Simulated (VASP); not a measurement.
# TaMo59S120 (a cell with a defect) in VASP: further runs

The runs below take TaMo59S120 (a cell with a defect) through single point, with PBE.

All numbers are computed with VASP 6.6.1; they aren't measurements. Logs are shortened: lines on timing, memory, paths and dates and some standing lists are left out, and cuts for length are marked.

## (1) The cell of the first run

The cell holds a defect, 180 atoms: a = 15.612 Å, b = 16.224 Å, c = 12.083 Å, α = 90.00°, β = 90.00°, γ = 90.00°.

## (2) Single point, PBE

Input file INCAR:

```
SYSTEM = TaMo59S120
ALGO     = Normal         ! electronic algorithm
EDIFF    = 1E-6           ! SCF threshold, eV
ENCUT    = 400            ! plane-wave cutoff, eV
GGA      = PE             ! functional
GGA_COMPAT= .False.      
ISIF     = 2              ! what is computed and relaxed
ISMEAR   = 0              ! smearing method
LASPH    = .True.         ! aspherical terms in the spheres
LCHARG   = .True.         ! write CHGCAR
LELF     = .True.         ! ELF
LREAL    = Auto         
LUSENCCL = .False.      
LVHAR    = .True.       
LWAVE    = .False.        ! write WAVECAR
NBANDS   = 874            ! bands
NELECT   = 1558.0       
NELM     = 120            ! most SCF steps
PREC     = Accurate       ! precision mode
SIGMA    = 0.01           ! smearing width, eV
```

Input file KPOINTS:

```
k-points
0
Gamma
  1 1 1
  0 0 0
```

Input file POSCAR:

```
TaMo59S120
1.0
   15.6116446600      0.0000001422      0.0000000000
   -0.0000001477     16.2240970400      0.0000000000
    0.0000000000      0.0000000000     12.0827026900
Mo S Ta
59 120 1
Direct
   -0.0000523702      0.2222623646      0.2500491351
    0.0999067738      0.0557199016      0.2500397325
   -0.0000002008      0.1110170439      0.7500370480
    0.0999857535      0.2776537473      0.7500310555
    0.0002093479      0.5559464735      0.2500088486
    0.0999073397      0.3890500391      0.2500295006
[... 172 lines left out ...]
    0.9001311399      0.9446038346      0.1197526001
    0.5999086012      0.5555452494      0.2499997725
```

Potentials or basis: VASP PAW PBE potentials, release 64 (Mo_sv, S, Ta_pv).

Run with:

```sh
$ cat potpaw_PBE.64/Mo_sv/POTCAR potpaw_PBE.64/S/POTCAR potpaw_PBE.64/Ta_pv/POTCAR > POTCAR
$ mpirun -np 1 vasp_gam > vasp.out
```

OUTCAR:

```text
SYSTEM = TaMo59S120
   EDIFF = 1E-6
   ENCUT = 400
   GGA = PE
   ISIF = 2
   ISMEAR = 0
   LASPH = .True.
   LREAL = Auto
   NELECT = 1558.0
   NELM = 120
   PREC = Accurate

 ion  position               nearest neighbor table
   1  1.000  0.222  0.250-  66 2.39  62 2.39 159 2.39 163 2.39  63 2.39  67 2.39  53 3.12   2 3.12
                            13 3.12  48 3.12  49 3.12   6 3.12
   2  0.100  0.056  0.250-  83 2.39  90 2.39  66 2.39  79 2.39  86 2.39  62 2.39  21 3.12   9 3.12
                            49 3.12  14 3.12   1 3.12  13 3.12
   3  1.000  0.111  0.750- 157 2.39 161 2.39  61 2.39  60 2.39  65 2.39  64 2.39   4 3.12  51 3.12
                            15 3.12  12 3.12  59 3.12  50 3.12
   4  0.100  0.278  0.750-  64 2.39  60 2.39  84 2.39  88 2.39  69 2.39  73 2.39  19 3.12   7 3.12
                            16 3.12  51 3.12   3 3.12  15 3.12
   5  0.000  0.556  0.250-  71 2.39  75 2.39 167 2.39 171 2.39  70 2.39  74 2.39  52 3.11  17 3.11
                            10 3.12  57 3.12   6 3.12  53 3.13
   6  0.100  0.389  0.250-  98 2.39  74 2.39  94 2.39  70 2.39  67 2.39  63 2.39  53 3.12  18 3.12
                            17 3.12   5 3.12   1 3.12  13 3.12
   7  0.000  0.444  0.750-  69 2.39  73 2.39 165 2.39 169 2.39  72 2.39  68 2.39  19 3.12  51 3.12
                             4 3.12  54 3.12   8 3.12  55 3.12
   8  0.100  0.611  0.750-  96 2.39  72 2.39  81 2.39  68 2.39  92 2.39  77 2.39  55 3.12  11 3.12
                            20 3.12  19 3.12   7 3.12  23 3.12
   9  0.000  0.889  0.250-  79 2.39  83 2.39 175 2.39 179 2.39  78 2.39  82 2.39  21 3.12  56 3.12
[... 219 lines left out ...]
 178  0.800  0.778  0.120-  45 2.39  56 2.39  57 2.39
 179  0.900  0.945  0.120-  56 2.39  49 2.39   9 2.39
 180  0.600  0.556  0.250- 143 2.43 123 2.43 119 2.43 147 2.43 146 2.43 142 2.43  45 3.14  52 3.14
                            29 3.14  34 3.14  30 3.14  41 3.14

  LATTYP: Found a simple orthorhombic cell.
 ALAT       =    12.0827026900
 B/A-ratio  =     1.2920656132
 C/A-ratio  =     1.3427539729

  Lattice vectors:

 A1 = (   0.0000000000,   0.0000000000,  12.0827026900)
 A2 = (  15.6116446600,   0.0000001422,   0.0000000000)
 A3 = (  -0.0000001477,  16.2240970400,   0.0000000000)

Analysis of symmetry for initial positions (statically):
=====================================================================
 Subroutine PRICEL returns:
 Original cell was already a primitive cell.

 Routine SETGRP: Setting up the symmetry group for a
 simple orthorhombic supercell.

 Subroutine GETGRP returns: Found  1 space group operations
 (whereof  1 operations were pure point group operations)
 out of a pool of  8 trial point group operations.

The static configuration has the point symmetry C_1 .

Analysis of symmetry for dynamics (positions and initial velocities):
=====================================================================
 Subroutine PRICEL returns:
[... 171 lines left out ...]
   EMIN   =  10.00;   EMAX   =-10.00  energy-range for DOS
   EFERMI =   0.00;   METHOD = LEGACY
   ISMEAR =     0;   SIGMA  =   0.01  broadening in eV -4-tet -1-fermi 0-gaus
   EFERMI_NEDOS =   21; number of points for ismear=-14 and -15
   IALGO  =     38    algorithm
   IMIX   =      4    mixing-type and parameters
     AMIX     =   0.40;   BMIX     =  1.00
     AMIX_MAG =   1.60;   BMIX_MAG =  1.00
  volume/ion in A,a.u.               =      17.00       114.74
  Fermi-wavevector in a.u.,A,eV,Ry     =   1.307193  2.470236 23.248986  1.708752
  Thomas-Fermi vector in A             =   2.437944
   LORBIT       =      0    0 simple, 1 ext, 2 COOP (PROOUT), +10 PAW based schemes
   GGA     = PE    functional components
   LHFCALC =     F    Hartree Fock is set to
   AEXX    =    0.0000 exact exchange contribution
   IVDW    =     0    specifies the selected vdW correction
   LEPSILON=     F    determine dielectric tensor
   LRPA    =     F    only Hartree local field effects (RPA)
 non-spin polarized calculation
 Gauss-broadening in eV      SIGMA  =   0.01
  energy-cutoff  :      400.00
  volume of cell :     3060.37
 maximum number of plane-waves:     27791
 NGX is ok and might be reduce to   108
   NGX = 51   NGY = 53   NGZ = 39

 number of electron    1558.0000535 magnetization

 Free energy of the ion-electron system (eV)
  ---------------------------------------------------
  ext. energy  EPLUGINS =         0.00000000
  ---------------------------------------------------
  free energy    TOTEN  =     -1296.46232281 eV

  energy without entropy =    -1296.46232281  energy(sigma->0) =    -1296.46232281

 E-fermi :   8.2062     XC(G=0): -11.1163

 val. band max:        8.1292971430   @ k =   0.0000   0.0000   0.0000
 cond. band min:       8.9451321905   @ k =   0.0000   0.0000   0.0000
 fundamental gap:      0.8158350475
 Fermi energy:         8.2061884034

 k-point     1 :       0.0000    0.0000    0.0000
  band No.  band energies     occupation
      1     -53.4210      2.00000
      2     -53.4079      2.00000
      3     -53.4074      2.00000
      4     -53.4062      2.00000
      5     -53.4056      2.00000
      6     -53.3960      2.00000
[... 783 lines left out ...]
    790       9.3697      0.00000
    791       9.3739      0.00000
 [bands above 791 left out]

------------------------ aborting loop because EDIFF is reached ----------------------------------------

  FORCE on cell =-STRESS in cart. coord.  units (eV):
  Direction    XX          YY          ZZ          XY          YZ          ZX
  --------------------------------------------------------------------------------------
  -------------------------------------------------------------------------------------
  Total      141.5164104    142.0667128    108.3684991      0.0249233     -0.0053566      0.0067517
  in kB       74.0873574     74.3754543     56.7336021      0.0130480     -0.0028043      0.0035347
  external PRESSURE =      68.3988046 kB  Pullay stress =       0.0000000 kB

 VOLUME and BASIS-vectors are now :
 -----------------------------------------------------------------------------
  energy-cutoff  :      400.00
  volume of cell :     3060.37
      direct lattice vectors                 reciprocal lattice vectors
    15.611644660  0.000000142  0.000000000     0.064054750  0.000000001 -0.000000000
    -0.000000148 16.224097040  0.000000000    -0.000000001  0.061636712  0.000000000
     0.000000000  0.000000000 12.082702690     0.000000000 -0.000000000  0.082762940

 POSITION                                       TOTAL-FORCE (eV/Angst)
 -----------------------------------------------------------------------------------
     15.61083      3.60601      3.02127        -0.002288      0.001265     -0.000974
      1.55971      0.90401      3.02116         0.000888      0.001481      0.001667
     15.61164      1.80115      9.06247         0.000531     -0.002259      0.000730
      1.56094      4.50468      9.06240         0.001354     -0.001898      0.000166
      0.00327      9.01973      3.02078        -0.001333      0.002284     -0.000765
      1.55972      6.31199      3.02103         0.000784      0.001782      0.000697
[... 172 lines left out ...]
     14.05253     15.32534      1.44694         0.001602     -0.002654      0.011841
      9.36556      9.01322      3.02067         0.000454      0.000602     -0.000292
 -----------------------------------------------------------------------------------
    total drift:                                0.005965      0.003637     -0.001727

  FREE ENERGIE OF THE ION-ELECTRON SYSTEM (eV)
  ---------------------------------------------------
  free  energy   TOTEN  =     -1296.4623228117 eV

  energy  without entropy=    -1296.4623228117  energy(sigma->0) =    -1296.46232281
```

Wall time 6.7 min (1 × NVIDIA H100 80GB with 1 thread of AMD EPYC 7R13 (Zen 3), shared host); peak memory 2.5 GiB.

What came out:

| Quantity | Value |
| --- | --- |
| Free energy | -1296.4623 eV |
| Largest force | 0.016 eV/Å |

Caveat: the k points lie up to 0.52 Å⁻¹ apart; the cell carries a net charge on a neutralising background, which shifts energy and pressure; the cell is charged against a uniform background, so pressure and absolute levels hang on convention; spin-orbit coupling is left out, which moves the levels of the heavy elements.

## (3) Single point, PBE

Input file INCAR:

```
SYSTEM = TaMo59S120
ALGO = Normal
EDIFF = 1E-6
ENCUT = 400
GGA = PE
GGA_COMPAT = .False.
ISIF = 2
ISMEAR = 0
LASPH = .True.
LCHARG = .False.
LREAL = Auto
LUSENCCL = .False.
LWAVE = .False.
NBANDS = 874
NELECT = 1556.0
NELM = 120
PREC = Accurate
SIGMA = 0.01
```

KPOINTS is that of step 2.

Input file POSCAR:

```
TaMo59S120
1.0
   15.6116446600      0.0000001422      0.0000000000
   -0.0000001477     16.2240970400      0.0000000000
    0.0000000000      0.0000000000     12.0827026900
Mo S Ta
59 120 1
Direct
   -0.0000662688      0.2222266042      0.2501713265
    0.0998754116      0.0557274302      0.2501645353
    0.0001405850      0.1114592979      0.7501368608
    0.1001351730      0.2781050699      0.7501417750
    0.0002562294      0.5558425725      0.2501576617
    0.0998834258      0.3890034998      0.2501713693
[... 172 lines left out ...]
    0.9001899875      0.9446026840      0.1199948246
    0.5998952314      0.5554963550      0.2501510480
```

Potentials or basis: VASP PAW PBE potentials, release 64 (Mo_sv, S, Ta_pv).

Run with:

```sh
$ cat potpaw_PBE.64/Mo_sv/POTCAR potpaw_PBE.64/S/POTCAR potpaw_PBE.64/Ta_pv/POTCAR > POTCAR
$ mpirun -np 1 vasp_gam > vasp.out
```

Wall time 5.7 min (1 × NVIDIA H100 80GB with 1 thread of AMD EPYC 7R13 (Zen 3), shared host); peak memory 2.4 GiB.

It converged, with:

```yaml
Free_energy: -1312.7105 eV
Largest_force: 0.015 eV/Å
```

Levels at points of the mesh, in eV from the Fermi level:
| k point | band 776 | band 777 | band 778 | band 779 | band 780 | band 781 |
| --- | --- | --- | --- | --- | --- | --- |
| (0.00, 0.00, 0.00) | -0.27 | -0.19 | -0.19 | 0.43 | 1.26 | 1.26 |

Caveat: the k points lie up to 0.52 Å⁻¹ apart; the cell carries a net charge on a neutralising background, which shifts energy and pressure; the cell is charged against a uniform background, so pressure and absolute levels hang on convention; spin-orbit coupling is left out, which moves the levels of the heavy elements.

(Continued in part 2 of 2.)
